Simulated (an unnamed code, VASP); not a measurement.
# MgSi: VASP beside the unnamed code

One calculation is typed for both programs; each brings its own data sets. How far apart do they land? The cell is taken from a series of runs on this material, whose earlier steps may have relaxed, scaled, displaced or heated it; both programs get it as it stands.

Calculated with the unnamed code; plane waves, with VASP 6.6.1 beside it; PBEsol.

**1. The starting structure**

Symmetry: Fmmm, No. 69, orthorhombic system. The conventional cell has a = 5.814 Å, b = 5.895 Å, c = 8.023 Å, α = 90.00°, β = 90.00°, γ = 90.00°. Mg has 8 Si at 2.82 to 2.95 Å and 4 Mg at 2.91 to 2.95 Å nearest. Si has 3 Si at 2.65 to 2.96 Å and 8 Mg at 2.82 to 2.95 Å nearest. Farther neighbours are not listed.

Structure file:

```cif
data_structure
_symmetry_space_group_name_H-M 'P 1'
_symmetry_Int_Tables_number 1
_cell_length_a 4.9782
_cell_length_b 4.9542
_cell_length_c 4.1400
_cell_angle_alpha 65.668
_cell_angle_beta 65.065
_cell_angle_gamma 49.267
_cell_volume 68.75
loop_
_atom_site_label
_atom_site_type_symbol
_atom_site_fract_x
_atom_site_fract_y
_atom_site_fract_z
_atom_site_occupancy
Mg1 Mg 0.00000 0.50000 0.50000 1
Mg2 Mg 0.50000 0.00000 0.00000 1
Si3 Si 0.72801 0.27199 0.27199 1
Si4 Si 0.27199 0.72801 0.72801 1
```

**2. The unnamed code: zone-centre phonons, PBEsol**

Unnamed-code runs on norm-conserving files, of PseudoDojo where its log says so.

Second derivatives magnify differences that forces hide, and they need a tight electronic threshold.

input.yaml reads:

```yaml
crystal:
  lattice:
    - [0.0, 2.9477205815, 4.0116787149]
    - [2.9070021719, 0.0, 4.0116787149]
    - [2.9070021719, 2.9477205815, 0.0]
  atoms:
    - { symbol: Mg, position: [0.0, 0.5, 0.5] }
    - { symbol: Mg, position: [0.5, 0.0, 0.0] }
    - { symbol: Si, position: [0.7280133279, 0.2719866721, 0.2719866721] }
    - { symbol: Si, position: [0.2719866721, 0.7280133279, 0.7280133279] }
kpoints:
  mp_grid: { grid: [10, 10, 10] }
hamiltonian:
  xc: pbesol
  pseudopotentials: { kind: nc }
scf:
  occupations: { method: methfessel_paxton, width: 0.15 }
output:
  eigenvalues: true
phonons:
  method: dfpt
```

On the command line:

```sh
dft run input.yaml --threads 4 --pin off --max-ram 7168MiB --backend cpu --events-out ev --progress --plain --runs-dir out
```

Numbers of over 12 decimals in the logs are rounded to 6 here.

Output:

```text
zone centre: on kpoints.mp_grid the ground state, and the responses unless they are solved on pairs of k-points, stand on 282 of the mesh's 1000 k-points, reduced under 2 symmetry operations, with k and −k counted as one. Each operation leaves every solved displacement unchanged or reverses it
Engine: dft, aarch64-unknown-linux-gnu
Pseudopotentials: kind: nc
Pseudopotential: Mg, nc, valence charge 10, recommended cutoff 1142.878222 eV (normal), Mg.nc.paw (PseudoDojo's, or run here from an input of PseudoDojo's: the run reads no file of this project's for it)
Pseudopotential: Si, nc, valence charge 4, recommended cutoff 489.804952 eV (normal), Si.nc.paw (PseudoDojo's, or run here from an input of PseudoDojo's: the run reads no file of this project's for it)
Functional definition: PBEsol
  exchange = pbesol_x
  correlation = pbesol_c
Crystal: 4 atoms, lattice volume = 68.752 Å³
Basis set: ecut = 1142.878222 eV, 6007 PW (Γ), exchange–correlation on 120×120×120 points (8 copies of the dense FFT grid, shifted against one another)
Bands: 18, of which v1, the nominal top of the filled ones, is band 14 counted from 1 (13 counted from 0)
Symmetry: 8 space group operations
k-points: 282 of 1000 (irreducible under 2 space group operations, time reversal used)
Non-local potential: Mg, projectors of the file, l = 0: 2, l = 1: 2
Non-local potential: Si, projectors of the file, l = 0: 2, l = 1: 2, l = 2: 2
Initial density: superposition of atomic densities (chi_scale 0.1, normalization cell, long waves kept (reshape's long-wave potential 0.00 eV rms))
Initial wavefunctions: pseudopotential atomic-orbital guess
Functional: x = pbesol(κ = 0.804, μ = 0.123457), c = pbesol(β = 0.046)
SCF iter   1: F=—  HF=-3457.700923 eV  |F-HF|=—  |Δ(HF+E_count)|=         —  Δρ=2.30e-2  dr2=2.87e-1  ethr=3.10e-3  ⟨swp⟩=5.5  Hψ=25428  notcnv=0
preconditioner: auto → Kerker (q_TF=auto, 2.349 Å⁻¹)  [metal: Δε(μ)=0.010 eV  Ē_g=7.072 eV  σ=0.150 eV  W_gap=0.06  n_scr=14 (ndim 8)  ℏωp=15.5 eV  f_vac=0.000  D(μ)=1.09/eV (n_scr^D=2)]
SCF iter   2: F=—  HF=-3457.670906 eV  |F-HF|=—  |Δ(HF+E_count)|=   3.00e-2  S|Δr|=    0.00e0  Δρ=1.43e-2  dr2=1.26e-1  ethr=1.02e-3  ⟨swp⟩=1.0  Hψ=7332  notcnv=0
SCF iter   3: F=—  HF=-3457.644980 eV  |F-HF|=—  |Δ(HF+E_count)|=   2.59e-2  S|Δr|=    0.00e0  Δρ=1.65e-3  dr2=2.14e-3  ethr=4.49e-4  ⟨swp⟩=1.2  Hψ=5237  notcnv=0
SCF iter   4: F=—  HF=-3457.644392 eV  |F-HF|=—  |Δ(HF+E_count)|=   5.88e-4  S|Δr|=    0.00e0  Δρ=4.01e-4  dr2=8.68e-5  ethr=7.64e-6  ⟨swp⟩=2.0  Hψ=6865  notcnv=0
SCF iter   5: F=—  HF=-3457.644382 eV  |F-HF|=—  |Δ(HF+E_count)|=   9.61e-6  S|Δr|=    0.00e0  Δρ=9.12e-5  dr2=3.95e-6  ethr=3.10e-7  ⟨swp⟩=2.8  Hψ=8604  notcnv=0
SCF iter   6: F=—  HF=-3457.644380 eV  |F-HF|=—  |Δ(HF+E_count)|=   1.80e-6  S|Δr|=    0.00e0  Δρ=1.59e-5  dr2=1.40e-7  ethr=1.41e-8  ⟨swp⟩=1.9  Hψ=6698  notcnv=0
SCF iter   7: F=—  HF=-3457.644329 eV  |F-HF|=—  |Δ(HF+E_count)|=   5.17e-5  S|Δr|=    0.00e0  Δρ=4.65e-6  dr2=5.22e-9  ethr=5.01e-10  ⟨swp⟩=2.1  Hψ=8379  notcnv=0
SCF iter   8: F=—  HF=-3457.644329 eV  |F-HF|=—  |Δ(HF+E_count)|=   1.85e-9  S|Δr|=    0.00e0  Δρ=5.37e-7  dr2=1.95e-10  ethr=1.86e-11  ⟨swp⟩=2.2  Hψ=8726  notcnv=0
SCF iter   9: F=-3457.644329 eV  HF=-3457.644329 eV  |F-HF|=9.09e-13  |Δ(HF+E_count)|=  3.82e-11  S|Δr|=    0.00e0  Δρ=1.04e-7  dr2=6.80e-12  ethr=1.00e-12  ⟨swp⟩=6.4  Hψ=24734  notcnv=0
SCF 1 converged in 9 iterations: F = -3457.644329 eV  dr2 = 6.80e-12
DFPT response loops at Γ: preconditioner auto → Kerker (q_TF=auto, 2.349 Å⁻¹) (partly filled bands, converged f_vac=0.000); β = 1.00, the filter's whole step (`scf.mixing.beta` (0.50) is not read by the response loops under this deck's `scf.mixing.preconditioner`; to damp them name `kerker` or `kerker_dos`, under which they read `scf.mixing.beta`, and type it under 1.00, their step now; both keys bind the ground state too); Broyden in place of MSR1
SCF converged after 9 iterations
Stability not checked: this state was not tested for a lower state beside it, because cold or Methfessel-Paxton smearing, or corrected tetrahedra, fill the levels in a way that the test cannot read (fill_not_monotonic; see scf.lower_state_search)
Free energy (F): -3457.644329 eV
Harris-Foulkes:  -3457.644329 eV  (|F-HF|=9.09e-13)
Internal energy: -3457.644236 eV  (E = F + TS)
E sigma→0 (E₀):  -3457.644306 eV
Entropy (-TS):   -0.000092 eV (-0.023 meV/atom)
Fermi energy:    8.413509 eV
--- Per-component energies (eV) ---
  E_band       = -638.029152
  E_kinetic    = 1928.767216
  E_local      = -3430.444968  (includes V_loc(G=0)·N_el)
  E_nonlocal   = -953.160139
  E_hartree    = 1229.987065
  E_xc         = -508.784981
  E_vxc        = -643.165376  (∫ρ·V_xc dr)
  E_ewald      = -1724.008429
  E_smearing   = -0.000092  (= −TS)
  E_closure    = -0.000000  (closes the sum)
  Σ components = -3457.644329   (vs F -3457.644329, Δ=0.00e0)
--- Band table (eV; the first three rows and the last of 282) ---
  k-point 0: bands = [... 10 lower, 5.7126, 5.7841, 6.1577, 7.6752, 7.8316, 9.2807, 9.5251, 9.5704]
  k-point 1: bands = [... 10 lower, 5.4717, 6.0316, 6.4824, 7.2679, 8.1960, 9.6712, 9.6984, 9.9269]
  k-point 2: bands = [... 10 lower, 5.1239, 6.1960, 6.5150, 6.9534, 9.0746, 10.1220, 10.2249, 10.6801]
  k-point 281: bands = [... 10 lower, 3.8652, 5.0922, 5.2829, 8.4031, 11.2495, 13.0020, 13.3904, 13.8145]
--- Phonons (Γ-DFPT): 6 representative perturbations + reference, on 282 of 1000 k-points (Σ response iterations 21) ---
  k mesh reduced under 2 symmetry operations, with k and −k counted as one. Each operation leaves every solved displacement unchanged or reverses it
  ASR residual: 8.730e-4 → 0.000e0 eV/Å²; symmetrization residual: 1.831e-5 eV/Å²
  ASR residual per site (eV/Å²): 8.73e-4 8.73e-4 3.36e-5 3.36e-5
  Γ frequencies (cm⁻¹): -66.58 0.00 0.00 0.00 139.12 176.43 192.10 239.61 259.57 261.12 302.23 325.35
  non-analytic LO–TO correction: not included (Born effective charges unavailable; polar crystals: no LO–TO splitting at Γ)
```

It took 3.3 min on 4 threads of Arm Neoverse V2, shared host.

(Part 1 of 3 ends here.)

[Lines on the potential files, build, host, timing and source positions are cut from VASP's logs without a mark.]

[Logs are printed without paths, hosts, clocks, repeated set-up lines and the standing remarks that a program may print on its own settings, such as how far it seeks lower states.]

[Hosts, paths, dates, database ids (printed as entryN), source tags and the programs' standing remarks are cut or masked in the printed files.]

[VASP runs that did not converge can be left out without a line of their own.]
